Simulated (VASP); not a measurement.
# ZrOs3 (P-4m2) in VASP: single point with PBEsol

Aim: the single point of ZrOs3 with PBEsol.

Everything below comes from runs of VASP 6.6.1. Logs are shortened: lines on timing, memory, paths and dates and some standing lists are left out, and cuts for length are marked.

## 1. The cell of the first run

It takes space group P-4m2 (No. 115, tetragonal). The conventional cell has a = 4.121 Å, b = 4.121 Å, c = 4.181 Å, α = 90.00°, β = 90.00°, γ = 90.00°. Within 3.8 Å of Zr (site symmetry -4m2) lie 12 Os at 2.90 to 2.97 Å. Within 3.8 Å of Os (site symmetry 2mm) lie 4 Zr at 2.90 to 2.97 Å and 8 Os at 2.90 to 2.97 Å. Os (site symmetry -4m2) has 8 Os at 2.90 to 2.97 Å and 4 Zr at 2.91 Å within 3.8 Å.

## 2. Single point, PBEsol (strained and its atoms moved)

The input, INCAR:

```
PREC = Accurate
ENCUT = 520
EDIFF = 1E-6
ISMEAR = 0
SIGMA = 0.1
LREAL = False
LASPH = True
NELM = 100
ALGO = Normal
ISIF = 2
LWAVE = False
LCHARG = False
GGA = PS
NBANDS = 26
```

The input, KPOINTS:

```
Automatic mesh
0
Gamma
  10 10 10
```

The input, POSCAR:

```
ZrOs3
1.0
    4.1208009240      0.0000000000      0.0000000000
    0.0000000000      4.1807497290      0.0000000000
    0.0000000000      0.0000000000      4.1208009240
Zr Os
1 3
Direct
    0.0000000000      0.0000000000      0.0000000000
    0.5000000000      0.5106156595      0.0000000000
    0.5000000000      0.0000000000      0.5000000000
    0.0000000000      0.4893843405      0.5000000000
```

Potentials or basis: VASP PAW PBE potentials, release 64 (Zr_sv, Os).

Started as:

```sh
> cat potpaw_PBE.64/Zr_sv/POTCAR potpaw_PBE.64/Os/POTCAR > POTCAR
> mpirun -np 1 vasp_std > vasp.out
```

OUTCAR:

```text
PREC = Accurate
   ENCUT = 520
   EDIFF = 1E-6
   ISMEAR = 0
   LREAL = False
   LASPH = True
   NELM = 100
   ISIF = 2
   GGA = PS

 ion  position               nearest neighbor table
   1  0.000  0.000  0.000-   2 2.90   4 2.90   4 2.90   2 2.90   3 2.91   3 2.91   3 2.91   3 2.91
                             2 2.97   2 2.97   4 2.97   4 2.97
   2  0.500  0.511  0.000-   1 2.90   3 2.90   3 2.90   1 2.90   4 2.92   4 2.92   4 2.92   4 2.92
                             1 2.97   3 2.97   3 2.97   1 2.97
   3  0.500  0.000  0.500-   2 2.90   4 2.90   2 2.90   4 2.90   1 2.91   1 2.91   1 2.91   1 2.91
                             2 2.97   2 2.97   4 2.97   4 2.97
   4  0.000  0.489  0.500-   1 2.90   3 2.90   1 2.90   3 2.90   2 2.92   2 2.92   2 2.92   2 2.92
                             3 2.97   1 2.97   1 2.97   3 2.97

  LATTYP: Found a simple tetragonal cell.
 ALAT       =     4.1208009240
 C/A-ratio  =     1.0145478527

  Lattice vectors:

 A1 = (  -4.1208009240,   0.0000000000,   0.0000000000)
 A2 = (   0.0000000000,   0.0000000000,   4.1208009240)
 A3 = (   0.0000000000,   4.1807497290,   0.0000000000)

Analysis of symmetry for initial positions (statically):
=====================================================================
 Subroutine PRICEL returns:
 Original cell was already a primitive cell.

 Routine SETGRP: Setting up the symmetry group for a
 simple tetragonal supercell.

 Subroutine GETGRP returns: Found  8 space group operations
 (whereof  8 operations were pure point group operations)
 out of a pool of 16 trial point group operations.

The static configuration has the point symmetry D_2d.

Analysis of symmetry for dynamics (positions and initial velocities):
=====================================================================
 Subroutine PRICEL returns:
 Original cell was already a primitive cell.

 Routine SETGRP: Setting up the symmetry group for a
 simple tetragonal supercell.

 Subroutine GETGRP returns: Found  8 space group operations
 (whereof  8 operations were pure point group operations)
 out of a pool of 16 trial point group operations.

The dynamic configuration has the point symmetry D_2d.

 Subroutine INISYM returns: Found  8 space group operations
 (whereof  8 operations are pure point group operations),
 and found     1 'primitive' translations

----------------------------------------------------------------------------------------

                                     Primitive cell

  volume of cell :      70.9933

  direct lattice vectors                    reciprocal lattice vectors
     4.120800924  0.000000000  0.000000000     0.242671272  0.000000000  0.000000000
     0.000000000  4.180749729  0.000000000     0.000000000  0.239191548  0.000000000
     0.000000000  0.000000000  4.120800924     0.000000000  0.000000000  0.242671272

  length of vectors
     4.120800924  4.180749729  4.120800924     0.242671272  0.239191548  0.242671272

  position of ions in fractional coordinates (direct lattice)
     0.000000000  0.000000000  0.000000000
     0.500000000  0.510615659  0.000000000
     0.500000000  0.000000000  0.500000000
     0.000000000  0.489384341  0.500000000

  ion indices of the primitive-cell ions
   primitive index   ion index
                 1           1
                 2           2
                 3           3
                 4           4

----------------------------------------------------------------------------------------

 KPOINTS: Automatic mesh

Automatic generation of k-mesh.
 Grid dimensions read from file:
 generate k-points for:   10   10   10

 Generating k-lattice:

  Cartesian coordinates                     Fractional coordinates (reciprocal lattice)
     0.024267127  0.000000000  0.000000000     0.100000000  0.000000000  0.000000000
     0.000000000  0.023919155  0.000000000     0.000000000  0.100000000  0.000000000
     0.000000000  0.000000000  0.024267127     0.000000000  0.000000000  0.100000000

  Length of vectors
     0.024267127  0.023919155  0.024267127

  Shift w.r.t. Gamma in fractional coordinates (k-lattice)
     0.000000000  0.000000000  0.000000000

 Subroutine IBZKPT returns following result:
 ===========================================

 Found    126 irreducible k-points:

 Following reciprocal coordinates:
            Coordinates               Weight
  0.000000  0.000000  0.000000      1.000000
  0.100000  0.000000  0.000000      4.000000
  0.200000  0.000000  0.000000      4.000000
  0.300000  0.000000  0.000000      4.000000
  0.400000  0.000000  0.000000      4.000000
  0.500000  0.000000  0.000000      2.000000
[... 16 lines left out ...]
  0.400000  0.300000  0.000000      8.000000
  0.500000  0.300000  0.000000      4.000000
 [... further k-points ...]
   k-points           NKPTS =    126   k-points in BZ     NKDIM =    126   number of bands    NBANDS=     26
   number of dos      NEDOS =    301   number of ions     NIONS =      4
   total plane-waves  NPLWV =  32768
   dimension x,y,z NGX =    32 NGY =   32 NGZ =   32
   dimension x,y,z NGXF=    64 NGYF=   64 NGZF=   64
   ions per type =               1   3
   NGX,Y,Z   is equivalent  to a cutoff of  12.91, 12.72, 12.91 a.u.
   NGXF,Y,Z  is equivalent  to a cutoff of  25.82, 25.45, 25.82 a.u.
 SYSTEM =  unknown system
   PREC   = accura    normal or accurate (medium, high low for compatibility)
   ISTART =      0    job   : 0-new  1-cont  2-samecut
   ICHARG =      2    charge: 1-file 2-atom 10-const
   ISPIN  =      1    spin polarized calculation?
   LNONCOLLINEAR =      F non collinear calculations
   LSORBIT =      F    spin-orbit coupling
   LASPH  =      T    aspherical Exc in radial PAW
   ENCUT  =  520.0 eV  38.22 Ry    6.18 a.u.   7.66  7.77  7.66*2*pi/ulx,y,z
   NELM   =    100;   NELMIN=  2; NELMDL= -5     # of ELM steps
   EDIFF  = 0.1E-05   stopping-criterion for ELM
   LREAL  =      F    real-space projection
   EDIFFG = 0.1E-04   stopping-criterion for IOM
   NSW    =      0    number of steps for IOM
   IBRION =     -1    ionic relax: 0-MD 1-quasi-New 2-CG
   NFREE  =      0    steps in history (QN), initial steepest desc. (CG)
   ISIF   =      2    stress and relaxation
   ISYM   =      2    0-nonsym 1-usesym 2-fastsym
   POTIM  = 0.5000    time-step for ionic-motion
   TEBEG  =    0.0;   TEEND  =   0.0 temperature during run
   PSTRESS=    0.0 pullay stress
   NELECT =      36.0000    total number of electrons
   NUPDOWN=      -1.0000    fix difference up-down
   EMIN   =  10.00;   EMAX   =-10.00  energy-range for DOS
   EFERMI =   0.00;   METHOD = LEGACY
   ISMEAR =     0;   SIGMA  =   0.10  broadening in eV -4-tet -1-fermi 0-gaus
   EFERMI_NEDOS =   21; number of points for ismear=-14 and -15
   IALGO  =     38    algorithm
   IMIX   =      4    mixing-type and parameters
     AMIX     =   0.40;   BMIX     =  1.00
     AMIX_MAG =   1.60;   BMIX_MAG =  1.00
  volume/ion in A,a.u.               =      17.75       119.77
  Fermi-wavevector in a.u.,A,eV,Ry     =   1.305479  2.466997 23.188071  1.704275
  Thomas-Fermi vector in A             =   2.436345
   LORBIT       =      0    0 simple, 1 ext, 2 COOP (PROOUT), +10 PAW based schemes
   GGA     = PS    functional components
   LHFCALC =     F    Hartree Fock is set to
   AEXX    =    0.0000 exact exchange contribution
   IVDW    =     0    specifies the selected vdW correction
   LEPSILON=     F    determine dielectric tensor
   LRPA    =     F    only Hartree local field effects (RPA)
 non-spin polarized calculation
 Gauss-broadening in eV      SIGMA  =   0.10
  energy-cutoff  :      520.00
  volume of cell :       70.99
 maximum number of plane-waves:      1940
 NGX is ok and might be reduce to    32
   NGX = 15   NGY = 15   NGZ = 15

 number of electron      36.0000000 magnetization

 Free energy of the ion-electron system (eV)
  ---------------------------------------------------
  ext. energy  EPLUGINS =         0.00000000
  ---------------------------------------------------
  free energy    TOTEN  =       -44.80888268 eV

  energy without entropy =      -44.77808189  energy(sigma->0) =      -44.79348228

 E-fermi :   7.2756     XC(G=0): -12.7280

 val. band max:        7.2746372133   @ k =   0.4000   0.3000   0.0000
 cond. band min:       7.2820079523   @ k =   0.1000   0.5000   0.0000
 fundamental gap:      0.0073707391
 Fermi energy:         7.2755861558

 k-point     1 :       0.0000    0.0000    0.0000
  band No.  band energies     occupation
      1     -40.8044      2.00000
      2     -18.8799      2.00000
      3     -18.8753      2.00000
      4     -18.8753      2.00000
      5      -0.7892      2.00000
      6       2.2964      2.00000
[... 18 lines left out ...]
     25      11.6251      0.00000
     26      12.8322      0.00000

 k-point     2 :       0.1000    0.0000    0.0000
  band No.  band energies     occupation
      1     -40.8041      2.00000
      2     -18.8826      2.00000
      3     -18.8809      2.00000
      4     -18.8764      2.00000
      5      -0.6615      2.00000
      6       2.3724      2.00000
[... 18 lines left out ...]
     25      11.6232      0.00000
     26      12.8249      0.00000

 k-point     3 :       0.2000    0.0000    0.0000
  band No.  band energies     occupation
      1     -40.8031      2.00000
      2     -18.9016      2.00000
      3     -18.8835      2.00000
      4     -18.8793      2.00000
      5      -0.2884      2.00000
      6       2.5137      2.00000
[... 572 lines left out ...]
 k-point    23 :       0.4000    0.3000    0.0000
  band No.  band energies     occupation
      1     -40.8000      2.00000
      2     -18.9340      2.00000
      3     -18.9150      2.00000
      4     -18.8917      2.00000
      5       1.7817      2.00000
      6       3.2149      2.00000
[... 18 lines left out ...]
     25      10.7976      0.00000
     26      10.9638      0.00000

 k-point    24 :       0.5000    0.3000    0.0000
  band No.  band energies     occupation
      1     -40.7997      2.00000
      2     -18.9385      2.00000
      3     -18.9150      2.00000
      4     -18.8928      2.00000
      5       2.2268      2.00000
      6       2.8712      2.00000
[... 18 lines left out ...]
     25      10.7844      0.00000
     26      10.8083      0.00000

 [... further k-points ...]

------------------------ aborting loop because EDIFF is reached ----------------------------------------

  FORCE on cell =-STRESS in cart. coord.  units (eV):
  Direction    XX          YY          ZZ          XY          YZ          ZX
  --------------------------------------------------------------------------------------
  -------------------------------------------------------------------------------------
  Total      -13.6923836    -14.5618416    -13.6923836      0.0000000      0.0000000      0.0000000
  in kB     -309.0097636   -328.6316946   -309.0097636      0.0000000      0.0000000      0.0000000
  external PRESSURE =    -315.5504073 kB  Pullay stress =       0.0000000 kB

 VOLUME and BASIS-vectors are now :
 -----------------------------------------------------------------------------
  energy-cutoff  :      520.00
  volume of cell :       70.99
      direct lattice vectors                 reciprocal lattice vectors
     4.120800924  0.000000000  0.000000000     0.242671272  0.000000000  0.000000000
     0.000000000  4.180749729  0.000000000     0.000000000  0.239191548  0.000000000
     0.000000000  0.000000000  4.120800924     0.000000000  0.000000000  0.242671272

 POSITION                                       TOTAL-FORCE (eV/Angst)
 -----------------------------------------------------------------------------------
      0.00000      0.00000      0.00000         0.000000      0.000000      0.000000
      2.06040      2.13476      0.00000         0.000000     -0.140185      0.000000
      2.06040      0.00000      2.06040         0.000000      0.000000      0.000000
      0.00000      2.04599      2.06040         0.000000      0.140185     -0.000000
 -----------------------------------------------------------------------------------
    total drift:                                0.000000      0.000000      0.000000

  FREE ENERGIE OF THE ION-ELECTRON SYSTEM (eV)
  ---------------------------------------------------
  free  energy   TOTEN  =       -44.8088826831 eV

  energy  without entropy=      -44.7780818856  energy(sigma->0) =      -44.79348228
```

Run time: 2.4 min. Hardware: 1 thread of Intel Xeon Platinum 8259CL at 2.50GHz (Skylake/Cascade Lake), shared host; peak memory 0.33 GiB.

Results:

```yaml
Free_energy: -44.8089 eV
Pressure: -31.6 GPa
Largest_force: 0.140 eV/Å
Band_gap_on_the_k_mesh: zero (bands 18 and 19 overlap by 3.16 eV)
```

Forces in eV/Å, atoms in the order of the input:
```
Zr   0.000  0.000  0.000
Os   0.000 -0.140  0.000
Os   0.000  0.000  0.000
Os   0.000  0.140  0.000
```

Caveat: the cell differs from its parent crystal (strained and its atoms moved); the cell stands under tension; the PAW data sets were made with another functional, which shifts forces and pressure a little; spin-orbit coupling is left out, which moves the levels of the heavy elements.
